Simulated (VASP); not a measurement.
# Cd3Pd (Pm-3m) in VASP: a series of runs

Cd3Pd is run at these levels: PBEsol; tasks: single point.

Program: VASP 6.6.1. These are calculated values, not measurements. Logs are shortened: lines on timing, memory, paths and dates and some standing lists are left out, and cuts for length are marked.

## 1. The cell of the first run

The structure is cubic, space group Pm-3m (No. 221). Conventional cell: a = 4.415 Å, b = 4.415 Å, c = 4.415 Å, α = 90.00°, β = 90.00°, γ = 90.00°. Cd (site symmetry 4/mmm) has 8 Cd at 3.12 Å and 4 Pd at 3.12 Å within 4.1 Å. Within 4.1 Å of Pd (site symmetry m-3m) lie 12 Cd at 3.12 Å.

## 2. Single point, PBEsol (strained)

File INCAR:

```
PREC     = Accurate       # precision mode
ENCUT    = 520            # plane-wave cutoff, eV
EDIFF    = 1E-6           # SCF threshold, eV
ISMEAR   = 0              # smearing method
SIGMA    = 0.1            # smearing width, eV
LREAL    = F              # projectors in reciprocal space
LASPH    = T              # aspherical terms in the spheres
NELM     = 100            # most SCF steps
ALGO     = Normal         # electronic algorithm
ISIF     = 2              # what is computed and relaxed
LWAVE    = F              # write WAVECAR
LCHARG   = F              # write CHGCAR
GGA      = PS             # functional
NBANDS   = 31             # bands
```

File KPOINTS:

```
regular mesh
0
Gamma
  10 10 10
```

File POSCAR:

```
Cd3Pd
1.0
    4.4145682376      0.0000000000      0.0000000000
    0.0000000000      4.4145682376      0.0000000000
    0.0000000000      0.0000000000      4.4145682376
Cd Pd
3 1
Direct
    0.0000000000      0.5000000000      0.5000000000
    0.5000000000      0.0000000000      0.5000000000
    0.5000000000      0.5000000000      0.0000000000
    0.0000000000      0.0000000000      0.0000000000
```

Potentials or basis: VASP PAW PBE potentials, release 64 (Cd, Pd).

Launch:

```console
cat potpaw_PBE.64/Cd/POTCAR potpaw_PBE.64/Pd/POTCAR > POTCAR
mpirun -np 1 vasp_std > vasp.out
```

OUTCAR:

```text
PREC = Accurate
   ENCUT = 520
   EDIFF = 1E-6
   ISMEAR = 0
   LREAL = F
   LASPH = T
   NELM = 100
   ISIF = 2
   GGA = PS

 ion  position               nearest neighbor table
   1  0.000  0.500  0.500-   2 3.12   3 3.12   4 3.12   3 3.12   4 3.12   2 3.12   4 3.12   4 3.12
                             2 3.12   3 3.12   3 3.12   2 3.12
   2  0.500  0.000  0.500-   1 3.12   3 3.12   4 3.12   3 3.12   4 3.12   1 3.12   3 3.12   3 3.12
                             1 3.12   4 3.12   4 3.12   1 3.12
   3  0.500  0.500  0.000-   1 3.12   2 3.12   4 3.12   1 3.12   2 3.12   2 3.12   4 3.12   2 3.12
                             1 3.12   4 3.12   1 3.12   4 3.12
   4  0.000  0.000  0.000-   1 3.12   2 3.12   3 3.12   1 3.12   2 3.12   1 3.12   3 3.12   1 3.12
                             2 3.12   3 3.12   2 3.12   3 3.12

  LATTYP: Found a simple cubic cell.
 ALAT       =     4.4145682376

  Lattice vectors:

 A1 = (   4.4145682376,   0.0000000000,   0.0000000000)
 A2 = (   0.0000000000,   4.4145682376,   0.0000000000)
 A3 = (   0.0000000000,   0.0000000000,   4.4145682376)

Analysis of symmetry for initial positions (statically):
=====================================================================
 Subroutine PRICEL returns:
 Original cell was already a primitive cell.

 Routine SETGRP: Setting up the symmetry group for a
 simple cubic supercell.

 Subroutine GETGRP returns: Found 48 space group operations
 (whereof 48 operations were pure point group operations)
 out of a pool of 48 trial point group operations.

The static configuration has the point symmetry O_h .

Analysis of symmetry for dynamics (positions and initial velocities):
=====================================================================
 Subroutine PRICEL returns:
 Original cell was already a primitive cell.

 Routine SETGRP: Setting up the symmetry group for a
 simple cubic supercell.

 Subroutine GETGRP returns: Found 48 space group operations
 (whereof 48 operations were pure point group operations)
 out of a pool of 48 trial point group operations.

The dynamic configuration has the point symmetry O_h .

 Subroutine INISYM returns: Found 48 space group operations
 (whereof 48 operations are pure point group operations),
 and found     1 'primitive' translations

----------------------------------------------------------------------------------------

                                     Primitive cell
[... 89 lines left out ...]
   ISPIN  =      1    spin polarized calculation?
   LNONCOLLINEAR =      F non collinear calculations
   LSORBIT =      F    spin-orbit coupling
   LASPH  =      T    aspherical Exc in radial PAW
   ENCUT  =  520.0 eV  38.22 Ry    6.18 a.u.   8.21  8.21  8.21*2*pi/ulx,y,z
   NELM   =    100;   NELMIN=  2; NELMDL= -5     # of ELM steps
   EDIFF  = 0.1E-05   stopping-criterion for ELM
   LREAL  =      F    real-space projection
   EDIFFG = 0.1E-04   stopping-criterion for IOM
   NSW    =      0    number of steps for IOM
   IBRION =     -1    ionic relax: 0-MD 1-quasi-New 2-CG
   NFREE  =      0    steps in history (QN), initial steepest desc. (CG)
   ISIF   =      2    stress and relaxation
   ISYM   =      2    0-nonsym 1-usesym 2-fastsym
   POTIM  = 0.5000    time-step for ionic-motion
   TEBEG  =    0.0;   TEEND  =   0.0 temperature during run
   PSTRESS=    0.0 pullay stress
   NELECT =      46.0000    total number of electrons
   NUPDOWN=      -1.0000    fix difference up-down
   EMIN   =  10.00;   EMAX   =-10.00  energy-range for DOS
   EFERMI =   0.00;   METHOD = LEGACY
   ISMEAR =     0;   SIGMA  =   0.10  broadening in eV -4-tet -1-fermi 0-gaus
   EFERMI_NEDOS =   21; number of points for ismear=-14 and -15
   IALGO  =     38    algorithm
   IMIX   =      4    mixing-type and parameters
     AMIX     =   0.40;   BMIX     =  1.00
     AMIX_MAG =   1.60;   BMIX_MAG =  1.00
  volume/ion in A,a.u.               =      21.51       145.14
  Fermi-wavevector in a.u.,A,eV,Ry     =   1.328738  2.510950 24.021677  1.765543
  Thomas-Fermi vector in A             =   2.457953
   LORBIT       =      0    0 simple, 1 ext, 2 COOP (PROOUT), +10 PAW based schemes
   GGA     = PS    functional components
   LHFCALC =     F    Hartree Fock is set to
   AEXX    =    0.0000 exact exchange contribution
   IVDW    =     0    specifies the selected vdW correction
   LEPSILON=     F    determine dielectric tensor
   LRPA    =     F    only Hartree local field effects (RPA)
 non-spin polarized calculation
 Gauss-broadening in eV      SIGMA  =   0.10
  energy-cutoff  :      520.00
  volume of cell :       86.03
 maximum number of plane-waves:      2360
 NGX is ok and might be reduce to    36
   NGX = 17   NGY = 17   NGZ = 17

 number of electron      46.0000006 magnetization

 Free energy of the ion-electron system (eV)
  ---------------------------------------------------
  ext. energy  EPLUGINS =         0.00000000
  ---------------------------------------------------
  free energy    TOTEN  =        -9.93797207 eV

  energy without entropy =       -9.93329861  energy(sigma->0) =       -9.93563534

 E-fermi :   3.2410     XC(G=0): -11.2194

 val. band max:        3.1638511654   @ k =   0.5000   0.3000   0.1000
 cond. band min:       3.2486027323   @ k =   0.2000   0.1000   0.0000
 fundamental gap:      0.0847515668
 Fermi energy:         3.2409705710

 k-point     1 :       0.0000    0.0000    0.0000
  band No.  band energies     occupation
      1      -6.2348      2.00000
      2      -6.0578      2.00000
      3      -6.0578      2.00000
      4      -6.0578      2.00000
      5      -5.7626      2.00000
      6      -5.7626      2.00000
[... 805 lines left out ...]
     30      10.5096      0.00000
     31      10.6804      0.00000

 [... further k-points ...]
[... 5 lines left out ...]
  --------------------------------------------------------------------------------------
  -------------------------------------------------------------------------------------
  Total       -5.8576494     -5.8576494     -5.8576494      0.0000000     -0.0000000      0.0000000
  in kB     -109.0860585   -109.0860585   -109.0860585      0.0000000     -0.0000000      0.0000000
  external PRESSURE =    -109.0860585 kB  Pullay stress =       0.0000000 kB

 VOLUME and BASIS-vectors are now :
 -----------------------------------------------------------------------------
  energy-cutoff  :      520.00
  volume of cell :       86.03
      direct lattice vectors                 reciprocal lattice vectors
     4.414568238  0.000000000  0.000000000     0.226522719  0.000000000  0.000000000
     0.000000000  4.414568238  0.000000000     0.000000000  0.226522719  0.000000000
     0.000000000  0.000000000  4.414568238     0.000000000  0.000000000  0.226522719

 POSITION                                       TOTAL-FORCE (eV/Angst)
 -----------------------------------------------------------------------------------
      0.00000      2.20728      2.20728         0.000000      0.000000      0.000000
      2.20728      0.00000      2.20728         0.000000      0.000000      0.000000
      2.20728      2.20728      0.00000         0.000000      0.000000      0.000000
      0.00000      0.00000      0.00000         0.000000      0.000000      0.000000
 -----------------------------------------------------------------------------------
    total drift:                                0.000000      0.000000      0.000000

  FREE ENERGIE OF THE ION-ELECTRON SYSTEM (eV)
  ---------------------------------------------------
  free  energy   TOTEN  =        -9.9379720680 eV

  energy  without entropy=       -9.9332986070  energy(sigma->0) =       -9.93563534
```

OSZICAR:

```text
N       E                     dE             d eps       ncg     rms          rms(c)
DAV:   1     0.355736078503E+03    0.35574E+03   -0.23595E+04  3472   0.146E+03
DAV:   2    -0.285542888349E+00   -0.35602E+03   -0.33824E+03  3724   0.384E+02
DAV:   3    -0.105260997327E+02   -0.10241E+02   -0.10199E+02  3969   0.753E+01
DAV:   4    -0.105716353230E+02   -0.45536E-01   -0.45529E-01  3822   0.451E+00
DAV:   5    -0.105722503903E+02   -0.61507E-03   -0.61506E-03  4053   0.554E-01    0.520E+00
DAV:   6    -0.100393884014E+02    0.53286E+00   -0.18359E+00  3844   0.126E+01    0.556E+00
DAV:   7    -0.996946126302E+01    0.69927E-01   -0.43937E-01  3605   0.384E+00    0.306E+00
DAV:   8    -0.994130172904E+01    0.28160E-01   -0.92371E-02  3745   0.187E+00    0.147E+00
DAV:   9    -0.993802853002E+01    0.32732E-02   -0.19796E-02  3752   0.121E+00    0.147E-01
DAV:  10    -0.993796232321E+01    0.66207E-04   -0.47736E-04  3836   0.141E-01    0.403E-02
DAV:  11    -0.993797108154E+01   -0.87583E-05   -0.20830E-05  3963   0.363E-02    0.998E-03
DAV:  12    -0.993797206800E+01   -0.98646E-06   -0.80056E-07  2435   0.695E-03
   1 F= -.99379721E+01 E0= -.99356353E+01  d E =-.467346E-02
```

stdout:

```text
POSCAR found type information on POSCAR CdPd
 POSCAR found :  2 types and       4 ions
 scaLAPACK will be used
 -----------------------------------------------------------------------------
|                                                                             |
|                                                                             |
|     You enforced a specific xc type in the INCAR file but a different       |
|     I HOPE YOU KNOW WHAT YOU ARE DOING!                                     |
|                                                                             |
 -----------------------------------------------------------------------------

 LDA part: xc-table for (Slater+PW92), standard interpolation
 POSCAR, INCAR and KPOINTS ok, starting setup
 FFT: planning ... GRIDC
 FFT: planning ... GRID_SOFT
 FFT: planning ... GRID
 WAVECAR not read
 entering main loop
```

Run time: 92 s. Hardware: 1 thread of Intel Xeon Platinum 8259CL at 2.50GHz (Skylake/Cascade Lake), shared host; peak memory 0.28 GiB.

What came out:

```
Free energy            : -9.9380 eV
Pressure               : -10.9 GPa
Band gap on the k mesh : zero (bands 23 and 24 overlap by 3.79 eV)
```

Caveat: the cell differs from its parent crystal (strained); the pressure is far from zero, so the cell isn’t at rest at this level; the potentials were made for another functional, which shifts forces and pressure.

## 3. Single point, PBEsol (strained)

File INCAR:

```
PREC = Accurate
ENCUT = 520
EDIFF = 1E-7
ISMEAR = 0
SIGMA = 0.1
LREAL = False
LASPH = True
NELM = 100
ALGO = Normal
ISIF = 2
LWAVE = False
LCHARG = False
GGA = PS
NBANDS = 31
```

File KPOINTS:

```
Automatic mesh
0
Gamma
  10 10 10
```

File POSCAR:

```
Cd3Pd
1.0
    4.2032184212      0.0000000000      0.0000000000
    0.0000000000      4.2032184212      0.0000000000
    0.0000000000      0.0000000000      4.2032184212
Cd Pd
3 1
Direct
    0.0000000000      0.5000000000      0.5000000000
    0.5000000000      0.0000000000      0.5000000000
    0.5000000000      0.5000000000      0.0000000000
    0.0000000000      0.0000000000      0.0000000000
```

Potentials or basis: VASP PAW PBE potentials, release 64 (Cd, Pd).

Launch:

```console
cat potpaw_PBE.64/Cd/POTCAR potpaw_PBE.64/Pd/POTCAR > POTCAR
mpirun -np 1 vasp_std > vasp.out
```

It took 72 s on 1 thread of Intel Xeon Platinum 8259CL at 2.50GHz (Skylake/Cascade Lake), shared host; peak memory 0.25 GiB.

It converged, with:

```
Free energy            : -10.4791 eV
Pressure               : -2.3 GPa
Band gap on the k mesh : zero (bands 23 and 24 overlap by 5.05 eV)
```

Levels at points of the mesh, in eV from the Fermi level:
```tsv
k point	band 20	band 21	band 22	band 23	band 24	band 25	band 26	band 27
(0.00, 0.00, 0.00)	-2.14	-2.14	-0.23	-0.23	-0.23	3.62	3.62	4.17
(0.50, 0.00, 0.00)	-2.87	-2.19	-2.18	3.32	3.47	3.47	3.69	3.69
(0.50, 0.50, 0.00)	-2.77	-2.77	-2.26	-1.26	-1.10	5.50	6.09	6.39
(0.50, 0.50, 0.50)	-2.09	-2.09	-1.73	-1.73	-1.73	0.96	0.96	0.96
```

Caveat: the cell differs from its parent crystal (strained); the PAW data sets were made with another functional, which shifts forces and pressure a little.
